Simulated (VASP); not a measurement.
# Zn15S15Cl (a cell with a defect) in VASP: single point with HSE06

Aim: the single point of Zn15S15Cl (a cell with a defect) with HSE06.

All numbers are computed with VASP 6.6.1; they aren't measurements. Logs are shortened: lines on timing, memory, paths and dates and some standing lists are left out, and cuts for length are marked.

## Step 1: The cell of the first run

The cell holds a defect, 31 atoms: a = 9.429 Å, b = 9.429 Å, c = 9.429 Å, α = 109.47°, β = 109.47°, γ = 109.47°.

## Step 2: Single point, HSE06

Input file POSCAR:

```
Zn15S15Cl
1.0
   -5.4436607502      5.4436607502     -5.4436607502
    5.4436607502      5.4436607502      5.4436607502
    5.4436607502     -5.4436607502     -5.4436607502
Zn S Cl
15 15 1
Direct
    0.0143963022      0.0093065003      0.0098126268
    0.0143045121      0.2596506164      0.7593843847
    0.0006794658      0.5003131435      0.5185351154
    0.0006253256      0.7684012458      0.2504039674
    0.2490970501      0.0001325336      0.7502098859
    0.2550056544      0.2498991081      0.4910884770
    0.2550391450      0.7410338403      0.0000247732
    0.5054704305     -0.0085033280      0.5008730219
    0.4901592181      0.2467868113      0.2504568709
    0.4901503085      0.5003089360     -0.0031801886
    0.5054438655      0.7507255282      0.7415271769
    0.7493055000      0.0005657918      0.2504462474
    0.7325917761      0.2322820749     -0.0175855007
    0.7493004220      0.5003508329      0.7506417381
    0.7437645777      0.7539247969      0.5040298014
    0.0017786441      0.0008486322      0.7509611353
    0.0027647373      0.2486401430      0.4988287964
    0.0027713339      0.7487292703     -0.0012455629
    0.2544244275      0.0003770689      0.5020978070
    0.2514644742      0.2577523817      0.2504693229
    0.2514586462      0.5003523362      0.0077185166
    0.2544492320      0.7520193156      0.7504653822
    0.5012694262     -0.0001370355      0.2504344650
    0.4992258192      0.2506318787      0.0007387476
    0.5012600811      0.5003207538      0.7499149138
    0.4941914125      0.7431102948      0.4931818902
    0.7544067862      0.0002912381      0.0020842852
    0.7543975080      0.2520139460      0.7504362178
    0.7489677291      0.5003436647      0.5001369324
    0.7489244265      0.7500270203      0.2504238888
   -0.0141686345      0.5003477025      0.2504300003
```

Input file INCAR.step1:

```
SYSTEM = Zn15S15Cl
PREC = Accurate ; ENCUT = 400
EDIFF = 1E-5 ; ISMEAR = -1
SIGMA = 0.01 ; LREAL = Auto
LASPH = .True. ; NELM = 120
ALGO = Normal ; ISIF = 2
LWAVE = .True. ; LCHARG = .False.
NBANDS = 160 ; GGA = PE
NELECT = 278.0 ; GGA_COMPAT = .False.
```

Input file INCAR.step2:

```
SYSTEM = Zn15S15Cl
PREC = Accurate ; ENCUT = 400
EDIFF = 1E-6 ; ISMEAR = -1
SIGMA = 0.01 ; LREAL = Auto
LASPH = .True. ; NELM = 120
ALGO = Normal ; ISIF = 2
LWAVE = .False. ; LCHARG = .False.
GGA = PE ; LHFCALC = .True.
HFSCREEN = 0.2079 ; PRECFOCK = Fast
NBANDS = 160 ; ISTART = 1
NELECT = 278.0 ; GGA_COMPAT = .False.
```

Input file KPOINTS:

```
Automatic mesh
0
Gamma
  1 1 1
  0.25 0.25 0.25
```

Potentials or basis: VASP PAW PBE potentials, release 64 (Zn, S, Cl).

The run is started by

```
cat potpaw_PBE.64/Zn/POTCAR potpaw_PBE.64/S/POTCAR potpaw_PBE.64/Cl/POTCAR > POTCAR
cp INCAR.step1 INCAR
mpirun -np 1 vasp_std > vasp.out
cp INCAR.step2 INCAR
mpirun -np 1 vasp_std > vasp.out
```

OUTCAR:

```text
SYSTEM = Zn15S15Cl
   PREC = Accurate
   ENCUT = 400
   EDIFF = 1E-6
   ISMEAR = -1
   LREAL = Auto
   LASPH = .True.
   NELM = 120
   ISIF = 2
   GGA = PE
   LHFCALC = .True.
   HFSCREEN = 0.2079
   PRECFOCK = Fast
   ISTART = 1
   NELECT = 278.0

 ion  position               nearest neighbor table
   1  0.014  0.009  0.010-  20 2.28  16 2.38  18 2.39  27 2.40
   2  0.014  0.260  0.759-  21 2.28  16 2.38  17 2.39  28 2.40
   3  0.001  0.500  0.519-  29 2.32  17 2.32  22 2.33  31 2.48
   4  0.001  0.768  0.250-  30 2.32  18 2.33  19 2.33  31 2.48
   5  0.249  0.000  0.750-  16 2.34  19 2.36  22 2.36  24 2.36
   6  0.255  0.250  0.491-  20 2.28  25 2.38  19 2.39  17 2.40
[... 11 lines left out ...]
  18  0.003  0.749  0.999-   4 2.33  14 2.36   1 2.39   7 2.40
  19  0.254  0.000  0.502-   4 2.33   5 2.36   6 2.39   8 2.40
  20  0.251  0.258  0.250-   1 2.28   6 2.28   9 2.29
  21  0.251  0.500  0.008-   7 2.28   2 2.28  10 2.29
  22  0.254  0.752  0.750-   3 2.33   5 2.36   7 2.39  11 2.40
  23  0.501  1.000  0.250-  12 2.34   9 2.37   7 2.38   8 2.38
  24  0.499  0.251  0.001-  13 2.32   5 2.36  10 2.40   9 2.40
  25  0.501  0.500  0.750-  14 2.34  10 2.37  11 2.38   6 2.38
  26  0.494  0.743  0.493-  11 2.28   8 2.28  15 2.29
  27  0.754  0.000  0.002-  13 2.33  12 2.36  11 2.39   1 2.40
  28  0.754  0.252  0.750-  13 2.33  14 2.36   8 2.39   2 2.40
  29  0.749  0.500  0.500-   3 2.32  14 2.36   9 2.40  15 2.40
  30  0.749  0.750  0.250-   4 2.32  12 2.36  15 2.40  10 2.40
  31  0.986  0.500  0.250-  13 2.48   4 2.48   3 2.48

  LATTYP: Found a body centered cubic cell.
 ALAT       =    10.8873215004

  Lattice vectors:

 A1 = (  -5.4436607502,   5.4436607502,  -5.4436607502)
 A2 = (   5.4436607502,   5.4436607502,   5.4436607502)
 A3 = (   5.4436607502,  -5.4436607502,  -5.4436607502)

Analysis of symmetry for initial positions (statically):
=====================================================================
 Subroutine PRICEL returns:
 Original cell was already a primitive cell.

 Routine SETGRP: Setting up the symmetry group for a
 body centered cubic supercell.

 Subroutine GETGRP returns: Found  1 space group operations
 (whereof  1 operations were pure point group operations)
 out of a pool of 48 trial point group operations.

The static configuration has the point symmetry C_1 .

Analysis of symmetry for dynamics (positions and initial velocities):
=====================================================================
 Subroutine PRICEL returns:
 Original cell was already a primitive cell.

 Routine SETGRP: Setting up the symmetry group for a
 body centered cubic supercell.

 Subroutine GETGRP returns: Found  1 space group operations
 (whereof  1 operations were pure point group operations)
 out of a pool of 48 trial point group operations.

The dynamic configuration has the point symmetry C_1 .

 Subroutine INISYM returns: Found  1 space group operations
 (whereof  1 operations are pure point group operations),
 and found     1 'primitive' translations

----------------------------------------------------------------------------------------

                                     Primitive cell

  volume of cell :     645.2576

  direct lattice vectors                    reciprocal lattice vectors
    -5.443660750  5.443660750 -5.443660750     0.000000000  0.091849956 -0.091849956
     5.443660750  5.443660750  5.443660750     0.091849956  0.091849956  0.000000000
     5.443660750 -5.443660750 -5.443660750     0.091849956  0.000000000 -0.091849956

  length of vectors
     9.428696999  9.428696999  9.428696999     0.129895453  0.129895453  0.129895453

  position of ions in fractional coordinates (direct lattice)
     0.014396302  0.009306500  0.009812627
     0.014304512  0.259650616  0.759384385
     0.000679466  0.500313144  0.518535115
     0.000625326  0.768401246  0.250403967
     0.249097050  0.000132534  0.750209886
     0.255005654  0.249899108  0.491088477
[... 23 lines left out ...]
     0.748924426  0.750027020  0.250423889
     0.985831365  0.500347703  0.250430000

  ion indices of the primitive-cell ions
   primitive index   ion index
                 1           1
                 2           2
                 3           3
                 4           4
                 5           5
                 6           6
[... 23 lines left out ...]
                30          30
                31          31

----------------------------------------------------------------------------------------

 KPOINTS: Automatic mesh

Automatic generation of k-mesh.
 Grid dimensions read from file:
 generate k-points for:    1    1    1

 Generating k-lattice:

  Cartesian coordinates                     Fractional coordinates (reciprocal lattice)
     0.000000000  0.091849956 -0.091849956     1.000000000  0.000000000  0.000000000
     0.091849956  0.091849956  0.000000000     0.000000000  1.000000000  0.000000000
     0.091849956  0.000000000 -0.091849956     0.000000000  0.000000000  1.000000000

  Length of vectors
     0.129895453  0.129895453  0.129895453

  Shift w.r.t. Gamma in fractional coordinates (k-lattice)
     0.250000000  0.250000000  0.250000000

 Subroutine IBZKPT returns following result:
 ===========================================

 Found      1 irreducible k-points:

 Following reciprocal coordinates:
            Coordinates               Weight
  0.250000  0.250000  0.250000      2.000000
   k-points           NKPTS =      1   k-points in BZ     NKDIM =      2   number of bands    NBANDS=    160
   number of dos      NEDOS =    301   number of ions     NIONS =     31
   total plane-waves  NPLWV = 262144
   dimension x,y,z NGX =    64 NGY =   64 NGZ =   64
   dimension x,y,z NGXF=   128 NGYF=  128 NGZF=  128
   ions per type =              15  15   1
   NGX,Y,Z   is equivalent  to a cutoff of  11.28, 11.28, 11.28 a.u.
   NGXF,Y,Z  is equivalent  to a cutoff of  22.57, 22.57, 22.57 a.u.
 SYSTEM =  Zn15S15Cl
   PREC   = accura    normal or accurate (medium, high low for compatibility)
   ISTART =      1    job   : 0-new  1-cont  2-samecut
   ICHARG =      0    charge: 1-file 2-atom 10-const
   ISPIN  =      1    spin polarized calculation?
   LNONCOLLINEAR =      F non collinear calculations
   LSORBIT =      F    spin-orbit coupling
   LASPH  =      T    aspherical Exc in radial PAW
   ENCUT  =  400.0 eV  29.40 Ry    5.42 a.u.  15.38 15.38 15.38*2*pi/ulx,y,z
   NELM   =    120;   NELMIN=  2; NELMDL=  0     # of ELM steps
   EDIFF  = 0.1E-05   stopping-criterion for ELM
   LREAL  =      T    real-space projection
   EDIFFG = 0.1E-04   stopping-criterion for IOM
   NSW    =      0    number of steps for IOM
   IBRION =     -1    ionic relax: 0-MD 1-quasi-New 2-CG
   NFREE  =      0    steps in history (QN), initial steepest desc. (CG)
   ISIF   =      2    stress and relaxation
   ISYM   =      3    0-nonsym 1-usesym 2-fastsym
   POTIM  = 0.5000    time-step for ionic-motion
   TEBEG  =    0.0;   TEEND  =   0.0 temperature during run
   PSTRESS=    0.0 pullay stress
   NELECT =     278.0000    total number of electrons
   NUPDOWN=      -1.0000    fix difference up-down
   EMIN   =  10.00;   EMAX   =-10.00  energy-range for DOS
   EFERMI =   0.00;   METHOD = LEGACY
   ISMEAR =    -1;   SIGMA  =   0.01  broadening in eV -4-tet -1-fermi 0-gaus
   EFERMI_NEDOS =   21; number of points for ismear=-14 and -15
   IALGO  =     38    algorithm
   IMIX   =      1    mixing-type and parameters
     AMIX     =   0.40;   BMIX     =  1.00
     AMIX_MAG =   1.60;   BMIX_MAG =  1.00
  volume/ion in A,a.u.               =      20.81       140.46
  Fermi-wavevector in a.u.,A,eV,Ry     =   1.236456  2.336563 20.800910  1.528824
  Thomas-Fermi vector in A             =   2.371064
   LORBIT       =      0    0 simple, 1 ext, 2 COOP (PROOUT), +10 PAW based schemes
   GGA     = PE    functional components
   LHFCALC =     T    Hartree Fock is set to
   PRECFOCK=fast      Normal, Fast or Accurate (Low or Medium for compatibility)
   ENCUT4O =  -1.0   cutoff for four orbital integrals eV
   NKREDX  =     1    reduce k-point grid by
   NKREDY  =     1    reduce k-point grid by
   NKREDZ  =     1    reduce k-point grid by
   AEXX    =    0.2500 exact exchange contribution
   HFSCREEN=    0.2079 screening length (either q_TF or 0.3 A-1)
   HFSCREENC=   0.2079 screening length for correlation (either q_TF or 0.3 A-1)
   ENCUTFOCK=  -1.0 apply spherical cutoff to Coloumb kernel
   IVDW    =     0    specifies the selected vdW correction
   LEPSILON=     F    determine dielectric tensor
   LRPA    =     F    only Hartree local field effects (RPA)
 non-spin polarized calculation
  energy-cutoff  :      400.00
  volume of cell :      645.26
 maximum number of plane-waves:     11800
 NGX is ok and might be reduce to    64
  NGX = 32; NGY = 32; NGZ = 32

 number of electron     277.9999862 magnetization

 Free energy of the ion-electron system (eV)
  ---------------------------------------------------
  ext. energy  EPLUGINS =         0.00000000
  ---------------------------------------------------
  free energy    TOTEN  =      -125.43610097 eV

  energy without entropy =     -125.43610097  energy(sigma->0) =     -125.43610097

 E-fermi :   1.2960     XC(G=0):  -7.7788

 val. band max:        0.9990708537   @ k =   0.2500   0.2500   0.2500
 cond. band min:       5.4662511766   @ k =   0.2500   0.2500   0.2500
 fundamental gap:      4.4671803230
 Fermi energy:         1.2959697581

 k-point     1 :       0.2500    0.2500    0.2500
  band No.  band energies     occupation
      1     -15.5874      2.00000
      2     -12.7734      2.00000
      3     -12.7731      2.00000
      4     -12.7399      2.00000
      5     -12.4922      2.00000
      6     -12.1864      2.00000
[... 143 lines left out ...]
    150       6.5058      0.00000
    151       6.5061      0.00000
 [bands above 151 left out]

------------------------ aborting loop because EDIFF is reached ----------------------------------------

  FORCE on cell =-STRESS in cart. coord.  units (eV):
  Direction    XX          YY          ZZ          XY          YZ          ZX
  --------------------------------------------------------------------------------------
  -------------------------------------------------------------------------------------
  Total        3.9147296      3.9164001      3.9132784     -0.0375680      0.0230934      0.0371091
  in kB        9.7202895      9.7244374      9.7166864     -0.0932815      0.0573410      0.0921420
  external PRESSURE =       9.7204711 kB  Pullay stress =       0.0000000 kB

 VOLUME and BASIS-vectors are now :
 -----------------------------------------------------------------------------
  energy-cutoff  :      400.00
  volume of cell :      645.26
      direct lattice vectors                 reciprocal lattice vectors
    -5.443660750  5.443660750 -5.443660750     0.000000000  0.091849956 -0.091849956
     5.443660750  5.443660750  5.443660750     0.091849956  0.091849956  0.000000000
     5.443660750 -5.443660750 -5.443660750     0.091849956  0.000000000 -0.091849956

 POSITION                                       TOTAL-FORCE (eV/Angst)
 -----------------------------------------------------------------------------------
      0.02571      0.07561     -0.08112         0.015277      0.021870     -0.003191
      5.46941     -2.64251     -2.79825         0.014570      0.004979     -0.022297
      5.54257     -0.09550     -0.10289        -0.019304      0.020420      0.013301
      5.54263      2.82321      2.81640        -0.019268     -0.012532     -0.020513
      2.72861     -2.72717     -5.43917         0.008298     -0.002881      0.002201
      2.64552      0.07521     -2.70112        -0.002427      0.022901      0.015418
[... 23 lines left out ...]
      1.36922      6.79656     -1.35722        -0.011093      0.029623     -0.010613
     -1.27955      6.72700     -4.00606         0.038707     -0.039332      0.038497
 -----------------------------------------------------------------------------------
    total drift:                                0.008285     -0.006735      0.005301

  FREE ENERGIE OF THE ION-ELECTRON SYSTEM (eV)
  ---------------------------------------------------
  free  energy   TOTEN  =      -125.4361009651 eV

  energy  without entropy=     -125.4361009651  energy(sigma->0) =     -125.43610097
```

Wall time 46 min (1 thread of Intel Xeon 8259CL, shared host); peak memory 0.75 GiB.

What came out:

* Free energy: -125.4361 eV
* Largest force: 0.103 eV/Å

Forces on the atoms (eV/Å):
```
Zn   0.015  0.022 -0.003
Zn   0.015  0.005 -0.022
Zn  -0.019  0.020  0.013
Zn  -0.019 -0.013 -0.021
Zn   0.008 -0.003  0.002
Zn  -0.002  0.023  0.015
Zn  -0.003 -0.016 -0.022
Zn  -0.022 -0.017 -0.004
Zn   0.018 -0.008  0.018
Zn   0.018 -0.017  0.008
Zn  -0.021  0.004  0.017
Zn   0.002 -0.007  0.001
Zn   0.012  0.020 -0.020
Zn   0.003 -0.001  0.007
Zn   0.007 -0.018  0.018
S   -0.011 -0.002  0.002
S    0.017 -0.002  0.008
S    0.017 -0.007  0.002
S    0.001 -0.007  0.017
S   -0.055 -0.067 -0.055
S   -0.053  0.053  0.066
S    0.003 -0.017  0.007
S    0.003  0.010  0.002
S   -0.030  0.011 -0.011
S    0.002 -0.003 -0.010
S    0.064  0.054 -0.054
S    0.008 -0.002  0.017
S    0.007 -0.017  0.002
S   -0.011  0.010 -0.029
S   -0.011  0.030 -0.011
Cl   0.039 -0.039  0.038
```

Caveat: the k points lie up to 0.82 Å⁻¹ apart, too coarse for converged energies, forces and pressures; the cell carries a net charge on a neutralising background, which shifts energy and pressure; the cell is charged against a uniform background, so pressure and absolute levels hang on convention; the PAW data sets were made with another functional, which shifts forces and pressure a little.
